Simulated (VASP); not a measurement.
# SrCd (P1) in VASP: a series of runs

SrCd is run at these levels: PBEsol; tasks: single point.

Everything below comes from runs of VASP 6.6.1. Logs are shortened: lines on timing, memory, paths and dates and some standing lists are left out, and cuts for length are marked.

**1. The cell of the first run**

The typed cell holds 4 atoms: a = 8.006 Å, b = 4.003 Å, c = 4.003 Å, α = 90.00°, β = 90.00°, γ = 90.00°.

**2. Single point, PBEsol**

Input file INCAR:

```
SYSTEM = SrCd
ALGO = Normal ; EDIFF = 1E-6
ENCUT = 520 ; GGA = PS
ISIF = 2 ; ISMEAR = -1
LASPH = .True. ; LCHARG = .True.
LELF = .True. ; LREAL = .False.
LVHAR = .True. ; LWAVE = .False.
NBANDS = 30 ; NELM = 100
PREC = Accurate ; SIGMA = 0.08
```

Input file KPOINTS:

```
k-points
0
Gamma
  3 5 5
  0 0 0
```

Input file POSCAR:

```
SrCd
1.0
    8.0060000000      0.0000000000      0.0000000000
    0.0000000000      4.0030000000      0.0000000000
    0.0000000000      0.0000000000      4.0030000000
Sr Cd
2 2
Direct
    0.2299810142      0.5023195104      0.5009123158
    0.7526665001      0.5023942043      0.4993424931
    0.0041771172      0.0071926055      0.0034084437
    0.5093481139     -0.0108666000     -0.0036070447
```

Potentials or basis: VASP PAW PBE potentials, release 64 (Sr_sv, Cd).

Run with:

```
cat potpaw_PBE.64/Sr_sv/POTCAR potpaw_PBE.64/Cd/POTCAR > POTCAR
mpirun -np 1 vasp_std > vasp.out
```

OUTCAR:

```text
SYSTEM = SrCd
   EDIFF = 1E-6
   ENCUT = 520
   GGA = PS
   ISIF = 2
   ISMEAR = -1
   LASPH = .True.
   LREAL = .False.
   NELM = 100
   PREC = Accurate

 ion  position               nearest neighbor table
   1  0.230  0.502  0.501-   3 3.34   3 3.35   3 3.36   3 3.38   4 3.57   4 3.59   4 3.63   4 3.65
                             2 3.82   2 4.18
   2  0.753  0.502  0.499-   4 3.40   4 3.41   3 3.45   4 3.46   3 3.47   4 3.47   3 3.48   3 3.49
                             1 3.82   1 4.18
   3  0.004  0.007  0.003-   1 3.34   1 3.35   1 3.36   1 3.38   2 3.45   2 3.47   2 3.48   2 3.49

   4  0.509  0.989  0.996-   2 3.40   2 3.41   2 3.46   2 3.47   1 3.57   1 3.59   1 3.63   1 3.65

  LATTYP: Found a simple tetragonal cell.
 ALAT       =     4.0030000000
 C/A-ratio  =     2.0000000000

  Lattice vectors:

 A1 = (   0.0000000000,   4.0030000000,   0.0000000000)
 A2 = (   0.0000000000,   0.0000000000,   4.0030000000)
 A3 = (   8.0060000000,   0.0000000000,   0.0000000000)

Analysis of symmetry for initial positions (statically):
=====================================================================
 Subroutine PRICEL returns:
 Original cell was already a primitive cell.

 Routine SETGRP: Setting up the symmetry group for a
 simple tetragonal supercell.

 Subroutine GETGRP returns: Found  1 space group operations
 (whereof  1 operations were pure point group operations)
 out of a pool of 16 trial point group operations.

The static configuration has the point symmetry C_1 .

Analysis of symmetry for dynamics (positions and initial velocities):
=====================================================================
 Subroutine PRICEL returns:
 Original cell was already a primitive cell.

 Routine SETGRP: Setting up the symmetry group for a
 simple tetragonal supercell.

 Subroutine GETGRP returns: Found  1 space group operations
 (whereof  1 operations were pure point group operations)
 out of a pool of 16 trial point group operations.

The dynamic configuration has the point symmetry C_1 .

 Subroutine INISYM returns: Found  1 space group operations
 (whereof  1 operations are pure point group operations),
 and found     1 'primitive' translations

----------------------------------------------------------------------------------------

                                     Primitive cell

  volume of cell :     128.2882

  direct lattice vectors                    reciprocal lattice vectors
     8.006000000  0.000000000  0.000000000     0.124906320  0.000000000  0.000000000
     0.000000000  4.003000000  0.000000000     0.000000000  0.249812641  0.000000000
     0.000000000  0.000000000  4.003000000     0.000000000  0.000000000  0.249812641

  length of vectors
     8.006000000  4.003000000  4.003000000     0.124906320  0.249812641  0.249812641

  position of ions in fractional coordinates (direct lattice)
     0.229981014  0.502319510  0.500912316
     0.752666500  0.502394204  0.499342493
     0.004177117  0.007192606  0.003408444
     0.509348114  0.989133400  0.996392955

  ion indices of the primitive-cell ions
   primitive index   ion index
                 1           1
                 2           2
                 3           3
                 4           4

----------------------------------------------------------------------------------------

 KPOINTS: k-points

Automatic generation of k-mesh.
 Grid dimensions read from file:
 generate k-points for:    3    5    5

 Generating k-lattice:

  Cartesian coordinates                     Fractional coordinates (reciprocal lattice)
     0.041635440  0.000000000  0.000000000     0.333333333  0.000000000  0.000000000
     0.000000000  0.049962528  0.000000000     0.000000000  0.200000000  0.000000000
     0.000000000  0.000000000  0.049962528     0.000000000  0.000000000  0.200000000

  Length of vectors
     0.041635440  0.049962528  0.049962528

  Shift w.r.t. Gamma in fractional coordinates (k-lattice)
     0.000000000  0.000000000  0.000000000

 Subroutine IBZKPT returns following result:
 ===========================================

 Found     38 irreducible k-points:

 Following reciprocal coordinates:
            Coordinates               Weight
  0.000000  0.000000  0.000000      1.000000
  0.333333  0.000000  0.000000      2.000000
  0.000000  0.200000  0.000000      2.000000
  0.000000  0.000000  0.200000      2.000000
  0.333333  0.200000  0.000000      2.000000
  0.333333  0.000000  0.200000      2.000000
[... 16 lines left out ...]
  0.000000 -0.400000  0.200000      2.000000
  0.000000  0.200000  0.400000      2.000000
 [... further k-points ...]
   k-points           NKPTS =     38   k-points in BZ     NKDIM =     38   number of bands    NBANDS=     30
   number of dos      NEDOS =    301   number of ions     NIONS =      4
   total plane-waves  NPLWV =  54000
   dimension x,y,z NGX =    60 NGY =   30 NGZ =   30
   dimension x,y,z NGXF=   120 NGYF=   60 NGZF=   60
   ions per type =               2   2
   NGX,Y,Z   is equivalent  to a cutoff of  12.46, 12.46, 12.46 a.u.
   NGXF,Y,Z  is equivalent  to a cutoff of  24.92, 24.92, 24.92 a.u.
 SYSTEM =  SrCd
   PREC   = accura    normal or accurate (medium, high low for compatibility)
   ISTART =      0    job   : 0-new  1-cont  2-samecut
   ICHARG =      2    charge: 1-file 2-atom 10-const
   ISPIN  =      1    spin polarized calculation?
   LNONCOLLINEAR =      F non collinear calculations
   LSORBIT =      F    spin-orbit coupling
   LASPH  =      T    aspherical Exc in radial PAW
   ENCUT  =  520.0 eV  38.22 Ry    6.18 a.u.  14.89  7.44  7.44*2*pi/ulx,y,z
   NELM   =    100;   NELMIN=  2; NELMDL= -5     # of ELM steps
   EDIFF  = 0.1E-05   stopping-criterion for ELM
   LREAL  =      F    real-space projection
   EDIFFG = 0.1E-04   stopping-criterion for IOM
   NSW    =      0    number of steps for IOM
   IBRION =     -1    ionic relax: 0-MD 1-quasi-New 2-CG
   NFREE  =      0    steps in history (QN), initial steepest desc. (CG)
   ISIF   =      2    stress and relaxation
   ISYM   =      2    0-nonsym 1-usesym 2-fastsym
   POTIM  = 0.5000    time-step for ionic-motion
   TEBEG  =    0.0;   TEEND  =   0.0 temperature during run
   PSTRESS=    0.0 pullay stress
   NELECT =      44.0000    total number of electrons
   NUPDOWN=      -1.0000    fix difference up-down
   EMIN   =  10.00;   EMAX   =-10.00  energy-range for DOS
   EFERMI =   0.00;   METHOD = LEGACY
   ISMEAR =    -1;   SIGMA  =   0.08  broadening in eV -4-tet -1-fermi 0-gaus
   EFERMI_NEDOS =   21; number of points for ismear=-14 and -15
   IALGO  =     38    algorithm
   IMIX   =      4    mixing-type and parameters
     AMIX     =   0.40;   BMIX     =  1.00
     AMIX_MAG =   1.60;   BMIX_MAG =  1.00
  volume/ion in A,a.u.               =      32.07       216.43
  Fermi-wavevector in a.u.,A,eV,Ry     =   1.145944  2.165521 17.867009  1.313188
  Thomas-Fermi vector in A             =   2.282631
   LORBIT       =      0    0 simple, 1 ext, 2 COOP (PROOUT), +10 PAW based schemes
   GGA     = PS    functional components
   LHFCALC =     F    Hartree Fock is set to
   AEXX    =    0.0000 exact exchange contribution
   IVDW    =     0    specifies the selected vdW correction
   LEPSILON=     F    determine dielectric tensor
   LRPA    =     F    only Hartree local field effects (RPA)
 non-spin polarized calculation
  energy-cutoff  :      520.00
  volume of cell :      128.29
 maximum number of plane-waves:      3493
   NGX = 29   NGY = 15   NGZ = 15

 number of electron      43.9999999 magnetization

 Free energy of the ion-electron system (eV)
  ---------------------------------------------------
  ext. energy  EPLUGINS =         0.00000000
  ---------------------------------------------------
  free energy    TOTEN  =        -7.38976801 eV

  energy without entropy =       -7.34039582  energy(sigma->0) =       -7.36508192

 E-fermi :   2.1494     XC(G=0):  -9.2821

 val. band max:        2.1085115780   @ k =   0.3333  -0.4000  -0.4000
 cond. band min:       2.2603406521   @ k =   0.0000  -0.4000   0.4000
 fundamental gap:      0.1518290742
 Fermi energy:         2.1493591920

 k-point     1 :       0.0000    0.0000    0.0000
  band No.  band energies     occupation
      1     -33.5439      2.00000
      2     -33.5126      2.00000
      3     -15.7383      2.00000
      4     -15.5031      2.00000
      5     -15.5030      2.00000
      6     -15.4837      2.00000
[... 22 lines left out ...]
     29       6.1787      0.00000
     30       7.3765      0.00000

 k-point     2 :       0.3333    0.0000    0.0000
  band No.  band energies     occupation
      1     -33.5430      2.00000
      2     -33.5135      2.00000
      3     -15.6899      2.00000
      4     -15.5351      2.00000
      5     -15.5013      2.00000
      6     -15.5012      2.00000
[... 22 lines left out ...]
     29       5.7090      0.00000
     30       7.0518      0.00000

 k-point     3 :       0.0000    0.2000    0.0000
  band No.  band energies     occupation
      1     -33.5397      2.00000
      2     -33.5085      2.00000
      3     -15.7242      2.00000
      4     -15.5847      2.00000
      5     -15.5458      2.00000
      6     -15.4967      2.00000
[... 22 lines left out ...]
     29       5.8950      0.00000
     30       6.7888      0.00000

 k-point     4 :       0.0000    0.0000    0.2000
  band No.  band energies     occupation
      1     -33.5397      2.00000
      2     -33.5085      2.00000
      3     -15.7242      2.00000
      4     -15.5846      2.00000
      5     -15.5458      2.00000
      6     -15.4967      2.00000
[... 616 lines left out ...]
     29       6.0237      0.00000
     30       6.4000      0.00000

 k-point    23 :       0.0000   -0.4000    0.2000
  band No.  band energies     occupation
      1     -33.5289      2.00000
      2     -33.4978      2.00000
      3     -15.7011      2.00000
      4     -15.6920      2.00000
      5     -15.6557      2.00000
      6     -15.5614      2.00000
[... 22 lines left out ...]
     29       6.0246      0.00000
     30       6.4009      0.00000

 k-point    24 :       0.0000    0.2000    0.4000
  band No.  band energies     occupation
      1     -33.5289      2.00000
      2     -33.4978      2.00000
      3     -15.7010      2.00000
      4     -15.6921      2.00000
      5     -15.6557      2.00000
      6     -15.5614      2.00000
[... 22 lines left out ...]
     29       6.0237      0.00000
     30       6.3989      0.00000

 [... further k-points ...]

------------------------ aborting loop because EDIFF is reached ----------------------------------------

  FORCE on cell =-STRESS in cart. coord.  units (eV):
  Direction    XX          YY          ZZ          XY          YZ          ZX
  --------------------------------------------------------------------------------------
  -------------------------------------------------------------------------------------
  Total        0.0091940     -0.4021463     -0.3972927     -0.0321515      0.0061421     -0.0064193
  in kB        0.1148227     -5.0223603     -4.9617446     -0.4015368      0.0767083     -0.0801698
  external PRESSURE =      -3.2897607 kB  Pullay stress =       0.0000000 kB

 VOLUME and BASIS-vectors are now :
 -----------------------------------------------------------------------------
  energy-cutoff  :      520.00
  volume of cell :      128.29
      direct lattice vectors                 reciprocal lattice vectors
     8.006000000  0.000000000  0.000000000     0.124906320  0.000000000  0.000000000
     0.000000000  4.003000000  0.000000000     0.000000000  0.249812641  0.000000000
     0.000000000  0.000000000  4.003000000     0.000000000  0.000000000  0.249812641

 POSITION                                       TOTAL-FORCE (eV/Angst)
 -----------------------------------------------------------------------------------
      1.84123      2.01079      2.00515         0.617808     -0.000511      0.003967
      6.02585      2.01108      1.99887        -0.143678     -0.039573      0.003061
      0.03344      0.02879      0.01364        -0.230922     -0.052137     -0.032212
      4.07784      3.95950      3.98856        -0.243208      0.092221      0.025184
 -----------------------------------------------------------------------------------
    total drift:                               -0.000247      0.000038     -0.000186

  FREE ENERGIE OF THE ION-ELECTRON SYSTEM (eV)
  ---------------------------------------------------
  free  energy   TOTEN  =        -7.3897680128 eV

  energy  without entropy=       -7.3403958228  energy(sigma->0) =       -7.36508192
```

Wall time 73 s (1 thread of AMD EPYC 9R45 (Zen 5), shared host); peak memory 0.26 GiB.

What came out:

| Item | Value |
| --- | --- |
| Free energy | -7.3898 eV |
| Pressure | -0.3 GPa |
| Largest force | 0.618 eV/Å |
| Band gap on the k mesh | zero (bands 22 and 23 overlap by 1.81 eV) |

Forces on the atoms (eV/Å):
```
Sr   0.618 -0.001  0.004
Sr  -0.144 -0.040  0.003
Cd  -0.231 -0.052 -0.032
Cd  -0.243  0.092  0.025
```

Levels at points of the mesh, in eV from the Fermi level:
| k point | band 20 | band 21 | band 22 | band 23 | band 24 | band 25 |
| --- | --- | --- | --- | --- | --- | --- |
| (0.00, 0.00, 0.00) | -3.61 | -2.43 | 1.31 | 1.32 | 1.74 | 2.24 |

Caveat: the PAW data sets were made with another functional, which shifts forces and pressure a little.

(Part 1 of 2 ends here.)

The gap in the log of VASP goes by the Fermi energy; the results here count the filled bands.